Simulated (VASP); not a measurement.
**RbSb2: single point with PBE**

RbSb2:

```
Rb Sb
1.0
     7.07005   -2.10118    0.00000
     7.07005    2.10118    0.00000
    -2.32642    0.00000    8.40657
Rb Sb
2 4
Direct
  0.83349 0.83349 0.30051
  0.16651 0.16651 0.69949
  0.56322 0.56322 0.31314
  0.90541 0.90541 0.88859
  0.09459 0.09459 0.11141
  0.43678 0.43678 0.68686
```

The cell comes from a database or a generator and needn't be the stable form of this composition.

```
Program                : VASP 6.6.1
Task                   : single point
Functional             : PBE
Potentials or basis    : VASP PAW PBE potentials, release 64 (Rb_sv, Sb)
Cutoff                 : 520 eV
k mesh                 : 4 × 4 × 2
Occupations            : gaussian, width 0.1 eV
Spin                   : no spin polarisation
Dipole correction      : no
Further INCAR settings : ALGO = Normal; EDIFF = 1e-06; NBANDS = 28
```

```
Pressure               : 0.7 GPa
Largest force          : 0.207 eV/Å
Band gap on the k mesh : 0.32 eV, indirect (least direct gap 0.72 eV)
```

Forces in eV/Å, atoms in the order of the input:
```
Rb   0.010  0.000  0.001
Rb  -0.010  0.000 -0.001
Sb  -0.109  0.000  0.132
Sb  -0.164  0.000  0.127
Sb   0.164  0.000 -0.127
Sb   0.109  0.000 -0.132
```

Stress tensor (GPa, compression positive):
```
 0.43  0.00 -0.05
 0.00  1.27  0.00
-0.05  0.00  0.43
```

Levels at points of the mesh, in eV from the valence-band top:
```
           k point  band 15  band 16  band 17  band 18  band 19  band 20  band 21  band 22  band 23  band 24
(0.00, 0.00, 0.00)    -2.16    -2.11    -1.44    -0.69    -0.38     0.67     0.73     1.27     2.18     2.19
(0.50, 0.00, 0.00)    -3.29    -2.36    -2.11    -1.03    -0.89     0.92     1.18     1.55     1.93     2.52
(0.50, 0.50, 0.00)    -2.14    -1.57    -1.41    -1.13     0.00     0.72     1.11     1.77     2.02     2.79
(0.00, 0.00, 0.50)    -2.13    -1.51    -1.37    -1.12    -0.67     0.32     1.08     1.58     2.43     2.71
(0.50, 0.00, 0.50)    -3.11    -3.05    -2.07    -0.93    -0.78     0.81     1.36     1.45     2.05     2.26
(0.50, 0.50, 0.50)    -2.11    -1.47    -1.45    -0.90    -0.47     0.50     1.05     1.47     2.45     2.57
```

Wall time 3 min on 1 thread of Intel(R) Xeon(R) Platinum 8559C (Emerald Rapids) (shared host), peak memory 0.5 GiB.

Caveat: spin-orbit coupling is left out, which moves the levels of the heavy elements. A k mesh can miss the band edges.
